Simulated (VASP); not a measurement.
# EuS (Fm-3m) in VASP: single point with PBE

Aim: the single point of EuS with PBE.

Program: VASP 6.6.1. These are calculated values, not measurements. Logs are shortened: lines on timing, memory, paths and dates and some standing lists are left out, and cuts for length are marked.

## (1) The cell of the first run

The structure is cubic, space group Fm-3m (No. 225). Conventional cell: a = 5.957 Å, b = 5.957 Å, c = 5.957 Å, α = 90.00°, β = 90.00°, γ = 90.00°. Eu (site symmetry m-3m) has 6 S at 2.98 Å within 3.9 Å. S (site symmetry m-3m) has 6 Eu at 2.98 Å within 3.9 Å.

## (2) Single point, PBE, collinear spin, ferromagnetic start

The input, INCAR:

```
ALGO = Normal ; EDIFF = 1E-6
ENCUT = 600 ; GGA = PE
GGA_COMPAT = False ; ISIF = 2
ISMEAR = -1 ; ISPIN = 2
KPAR = 4 ; LASPH = True
LCHARG = False ; LMAXMIX = 6
LORBIT = 11 ; LREAL = False
LWAVE = False ; MAGMOM = 7 7 7 0 0 0
NBANDS = 48 ; NELM = 200
PREC = Accurate ; SIGMA = 0.05
```

The input, KPOINTS:

```
k-points
0
Gamma
  7 7 7
```

The input, POSCAR:

```
EuS
1.0
    0.0000000000     -2.9785000000     -2.9785000000
   -5.9570000000      0.0000000000      0.0000000000
    2.9785000000      5.9570000000     -2.9785000000
Eu S
3 3
Direct
    0.6666666670      0.6666666670      0.3333333330
    0.3333333330      0.3333333330      0.6666666670
    0.0000000000      0.0000000000      0.0000000000
    0.6666666670      0.1666666670      0.3333333330
    0.3333333330      0.8333333330      0.6666666670
    0.0000000000      0.5000000000      0.0000000000
```

Potentials or basis: VASP PAW PBE potentials, release 64 (Eu, S).

Started as:

```
$ cat potpaw_PBE.64/Eu/POTCAR potpaw_PBE.64/S/POTCAR > POTCAR
$ mpirun -np 4 vasp_std > vasp.out
```

OUTCAR:

```text
EDIFF = 1E-6
   ENCUT = 600
   GGA = PE
   ISIF = 2
   ISMEAR = -1
   ISPIN = 2
   LASPH = True
   LORBIT = 11
   LREAL = False
   NELM = 200
   PREC = Accurate

 ion  position               nearest neighbor table
   1  0.667  0.667  0.333-   6 2.98   4 2.98   5 2.98   4 2.98   6 2.98   5 2.98
   2  0.333  0.333  0.667-   6 2.98   5 2.98   6 2.98   5 2.98   4 2.98   4 2.98
   3  0.000  0.000  0.000-   4 2.98   5 2.98   4 2.98   6 2.98   6 2.98   5 2.98
   4  0.667  0.167  0.333-   3 2.98   1 2.98   2 2.98   1 2.98   3 2.98   2 2.98
   5  0.333  0.833  0.667-   3 2.98   2 2.98   3 2.98   2 2.98   1 2.98   1 2.98
   6  0.000  0.500  0.000-   1 2.98   2 2.98   1 2.98   3 2.98   3 2.98   2 2.98

  LATTYP: Found a body centered orthorhombic cell.
 ALAT       =     4.2122350955
 B/A-ratio  =     1.4142135624
 C/A-ratio  =     3.0000000000

  Lattice vectors:

 A1 = (  -2.9785000000,  -5.9570000000,   2.9785000000)
 A2 = (   2.9785000000,  -2.9785000000,   5.9570000000)
 A3 = (  -2.9785000000,   5.9570000000,  -2.9785000000)

Analysis of symmetry for initial positions (statically):
=====================================================================
 Subroutine PRICEL returns following result:

  LATTYP: Found a face centered cubic cell.
 ALAT       =     5.9569999911
[... 12 lines left out ...]
 Subroutine GETGRP returns: Found  8 space group operations
 (whereof  8 operations were pure point group operations)
 out of a pool of  8 trial point group operations.

The static configuration has the point symmetry D_2h.

Analysis of symmetry for dynamics (positions and initial velocities):
=====================================================================
 Subroutine PRICEL returns following result:

  LATTYP: Found a face centered cubic cell.
 ALAT       =     5.9569999911
[... 12 lines left out ...]
 Subroutine GETGRP returns: Found  8 space group operations
 (whereof  8 operations were pure point group operations)
 out of a pool of  8 trial point group operations.

The dynamic configuration has the point symmetry D_2h.

Analysis of structural, dynamic, and magnetic symmetry:
=====================================================================
 Subroutine PRICEL returns following result:

  LATTYP: Found a face centered cubic cell.
 ALAT       =     5.9569999911
[... 12 lines left out ...]
 Subroutine GETGRP returns: Found  8 space group operations
 (whereof  8 operations were pure point group operations)
 out of a pool of  8 trial point group operations.

The overall configuration has the point symmetry D_2h.

 Subroutine INISYM returns: Found  8 space group operations
 (whereof  8 operations are pure point group operations),
 and found     3 'primitive' translations

----------------------------------------------------------------------------------------

                                     Primitive cell

  volume of cell :      52.8473

  direct lattice vectors                    reciprocal lattice vectors
     0.000000009 -2.978499991 -2.978500000     0.167869733 -0.167869733 -0.167869733
    -2.978499997 -2.978499997  0.000000000    -0.167869733 -0.167869733  0.167869732
    -2.978499994  0.000000006 -2.978500000    -0.167869733  0.167869733 -0.167869733

  length of vectors
     4.212235089  4.212235091  4.212235091     0.290758907  0.290758907  0.290758907

  position of ions in fractional coordinates (direct lattice)
     1.000000000  0.000000003  0.000000000
     0.500000000  0.500000000  0.500000000

  ion indices of the primitive-cell ions
   primitive index   ion index
                 1           1
                 2           6

----------------------------------------------------------------------------------------

 KPOINTS: k-points

Automatic generation of k-mesh.
 Grid dimensions read from file:
 generate k-points for:    7    7    7

 Generating k-lattice:

  Cartesian coordinates                     Fractional coordinates (reciprocal lattice)
     0.000000000 -0.015987594 -0.031975187     0.142857143  0.000000000  0.000000000
    -0.023981390  0.007993797 -0.007993797     0.000000000  0.142857143 -0.000000000
     0.000000000  0.015987594 -0.015987594     0.000000000  0.000000000  0.142857143

[... 39 lines left out ...]
   number of dos      NEDOS =    301   number of ions     NIONS =      6
   total plane-waves  NPLWV = 103680
   dimension x,y,z NGX =    36 NGY =   48 NGZ =   60
   dimension x,y,z NGXF=    72 NGYF=   96 NGZF=  120
   ions per type =               3   3
   NGX,Y,Z   is equivalent  to a cutoff of  14.21, 13.40, 13.67 a.u.
   NGXF,Y,Z  is equivalent  to a cutoff of  28.42, 26.79, 27.34 a.u.
 SYSTEM =  unknown system
   PREC   = accura    normal or accurate (medium, high low for compatibility)
   ISTART =      0    job   : 0-new  1-cont  2-samecut
   ICHARG =      2    charge: 1-file 2-atom 10-const
   ISPIN  =      2    spin polarized calculation?
   LNONCOLLINEAR =      F non collinear calculations
   LSORBIT =      F    spin-orbit coupling
   LASPH  =      T    aspherical Exc in radial PAW
   ENCUT  =  600.0 eV  44.10 Ry    6.64 a.u.   8.41 11.90 14.57*2*pi/ulx,y,z
   NELM   =    200;   NELMIN=  2; NELMDL= -5     # of ELM steps
   EDIFF  = 0.1E-05   stopping-criterion for ELM
   LREAL  =      F    real-space projection
   EDIFFG = 0.1E-04   stopping-criterion for IOM
   NSW    =      0    number of steps for IOM
   IBRION =     -1    ionic relax: 0-MD 1-quasi-New 2-CG
   NFREE  =      0    steps in history (QN), initial steepest desc. (CG)
   ISIF   =      2    stress and relaxation
   ISYM   =      2    0-nonsym 1-usesym 2-fastsym
   POTIM  = 0.5000    time-step for ionic-motion
   TEBEG  =    0.0;   TEEND  =   0.0 temperature during run
   PSTRESS=    0.0 pullay stress
   NELECT =      69.0000    total number of electrons
   NUPDOWN=      -1.0000    fix difference up-down
   EMIN   =  10.00;   EMAX   =-10.00  energy-range for DOS
   EFERMI =   0.00;   METHOD = LEGACY
   ISMEAR =    -1;   SIGMA  =   0.05  broadening in eV -4-tet -1-fermi 0-gaus
   EFERMI_NEDOS =   21; number of points for ismear=-14 and -15
   IALGO  =     38    algorithm
   IMIX   =      4    mixing-type and parameters
     AMIX     =   0.40;   BMIX     =  1.00
     AMIX_MAG =   1.60;   BMIX_MAG =  1.00
  volume/ion in A,a.u.               =      26.42       178.32
  Fermi-wavevector in a.u.,A,eV,Ry     =   1.240633  2.344456 20.941667  1.539169
  Thomas-Fermi vector in A             =   2.375065
   LORBIT       =     11    0 simple, 1 ext, 2 COOP (PROOUT), +10 PAW based schemes
   GGA     = PE    functional components
   LHFCALC =     F    Hartree Fock is set to
   AEXX    =    0.0000 exact exchange contribution
   IVDW    =     0    specifies the selected vdW correction
   LEPSILON=     F    determine dielectric tensor
   LRPA    =     F    only Hartree local field effects (RPA)
 spin polarized calculation
  energy-cutoff  :      600.00
  volume of cell :      158.54
 maximum number of plane-waves:      5339
 NGX is ok and might be reduce to    36
   NGX = 17   NGY = 23   NGZ = 29

 number of electron      68.9999990 magnetization      20.9340959

 Free energy of the ion-electron system (eV)
  ---------------------------------------------------
  ext. energy  EPLUGINS =         0.00000000
  ---------------------------------------------------
  free energy    TOTEN  =       -59.71074897 eV

  energy without entropy =      -59.67696641  energy(sigma->0) =      -59.69385769

 E-fermi :   4.3078     XC(G=0):  -9.6368

 val. band max:        4.3011664963   @ k =   0.0000   0.1429   0.2857
 cond. band min:       4.3199511429   @ k =   0.2857   0.0000   0.2857
 fundamental gap:      0.0187846465
 Fermi energy:         4.3077508968

 spin component 1

 k-point     1 :       0.0000    0.0000    0.0000
  band No.  band energies     occupation
      1     -37.2223      1.00000
      2     -37.2063      1.00000
      3     -37.2063      1.00000
      4     -16.1412      1.00000
      5     -16.1412      1.00000
      6     -16.0997      1.00000
[... 1165 lines left out ...]
     45       4.0463      0.99467
     46       5.9492      0.00000

 [... further k-points ...]

 spin component 2

 k-point     1 :       0.0000    0.0000    0.0000
  band No.  band energies     occupation
      1     -34.1384      1.00000
      2     -34.1160      1.00000
      3     -34.1160      1.00000
      4     -13.9929      1.00000
      5     -13.9929      1.00000
      6     -13.9008      1.00000
[... 1165 lines left out ...]
     45       8.8314      0.00000
     46       8.8692      0.00000

 [... further k-points ...]

 [bands above 46 left out]

------------------------ aborting loop because EDIFF is reached ----------------------------------------

  FORCE on cell =-STRESS in cart. coord.  units (eV):
  Direction    XX          YY          ZZ          XY          YZ          ZX
  --------------------------------------------------------------------------------------
  -------------------------------------------------------------------------------------
  Total       -2.7310958     -2.7289325     -2.7289325      0.0000000     -0.0011678     -0.0000000
  in kB      -27.5996423    -27.5777808    -27.5777808      0.0000000     -0.0118011     -0.0000000
  external PRESSURE =     -27.5850679 kB  Pullay stress =       0.0000000 kB

 VOLUME and BASIS-vectors are now :
 -----------------------------------------------------------------------------
  energy-cutoff  :      600.00
  volume of cell :      158.54
      direct lattice vectors                 reciprocal lattice vectors
     0.000000000 -2.978500000 -2.978500000     0.000000000 -0.111913155 -0.223826311
    -5.957000000  0.000000000  0.000000000    -0.167869733  0.055956578 -0.055956578
     2.978500000  5.957000000 -2.978500000     0.000000000  0.111913155 -0.111913155

 POSITION                                       TOTAL-FORCE (eV/Angst)
 -----------------------------------------------------------------------------------
     -2.97850     -0.00000     -2.97850         0.000000     -0.000000      0.000000
      0.00000      2.97850     -2.97850         0.000000      0.000000      0.000000
      0.00000      0.00000      0.00000        -0.000000     -0.000000     -0.000000
     -0.00000     -0.00000     -2.97850        -0.000000      0.000000     -0.000000
     -2.97850      2.97850     -2.97850        -0.000000      0.000000      0.000000
     -2.97850      0.00000      0.00000        -0.000000      0.000000     -0.000000
 -----------------------------------------------------------------------------------
    total drift:                               -0.000000     -0.000000     -0.000000

  FREE ENERGIE OF THE ION-ELECTRON SYSTEM (eV)
  ---------------------------------------------------
  free  energy   TOTEN  =       -59.7107489720 eV

  energy  without entropy=      -59.6769664089  energy(sigma->0) =      -59.69385769

 total charge

# of ion       s       p       d       f       tot
--------------------------------------------------
    1        2.027   5.756   0.306   6.653  14.743
    2        2.027   5.756   0.306   6.653  14.743
    3        2.027   5.756   0.306   6.653  14.743
    4        1.316   2.430   0.000   0.000   3.746
    5        1.316   2.430   0.000   0.000   3.746
    6        1.316   2.430   0.000   0.000   3.746
--------------------------------------------------
tot         10.029  24.558   0.918  19.960  55.465

 magnetization (x)

# of ion       s       p       d       f       tot
--------------------------------------------------
    1       -0.015  -0.113   0.092   6.623   6.587
    2       -0.015  -0.113   0.092   6.623   6.587
    3       -0.015  -0.113   0.092   6.623   6.587
    4       -0.007  -0.065   0.000   0.000  -0.072
    5       -0.007  -0.065   0.000   0.000  -0.072
    6       -0.007  -0.065   0.000   0.000  -0.072
--------------------------------------------------
tot         -0.065  -0.536   0.275  19.869  19.544
```

Run time: 15 min. Hardware: 4 MPI ranks of Intel Xeon Platinum 8259CL at 2.50GHz (Skylake/Cascade Lake), shared host; peak memory 1 GiB.

Results:

* Free energy: -59.7107 eV
* Pressure: -2.8 GPa
* Net moment: 20.93 μB per cell
* Site moments: Eu +6.59; S -0.07 μB
* Valence electrons inside the program's atomic spheres: Eu 14.74; S 3.75

Levels at points of the mesh, in eV from the Fermi level:
Spin up:
| k point | band 42 | band 43 | band 44 | band 45 | band 46 | band 47 | band 48 |
| --- | --- | --- | --- | --- | --- | --- | --- |
| (0.00, 0.00, 0.00) | -0.26 | 0.04 | 0.04 | 0.04 | 0.80 | 1.05 | 1.05 |
Spin down:
| k point | band 22 | band 23 | band 24 | band 25 | band 26 | band 27 |
| --- | --- | --- | --- | --- | --- | --- |
| (0.00, 0.00, 0.00) | -2.64 | -2.64 | -2.64 | 1.41 | 1.82 | 1.82 |

Caveat: spin-orbit coupling is left out, which moves the levels of the heavy elements; semilocal functionals describe open f shells poorly, which spoils levels, moments and volumes. The state reached can hang on the start; a lower one may exist.
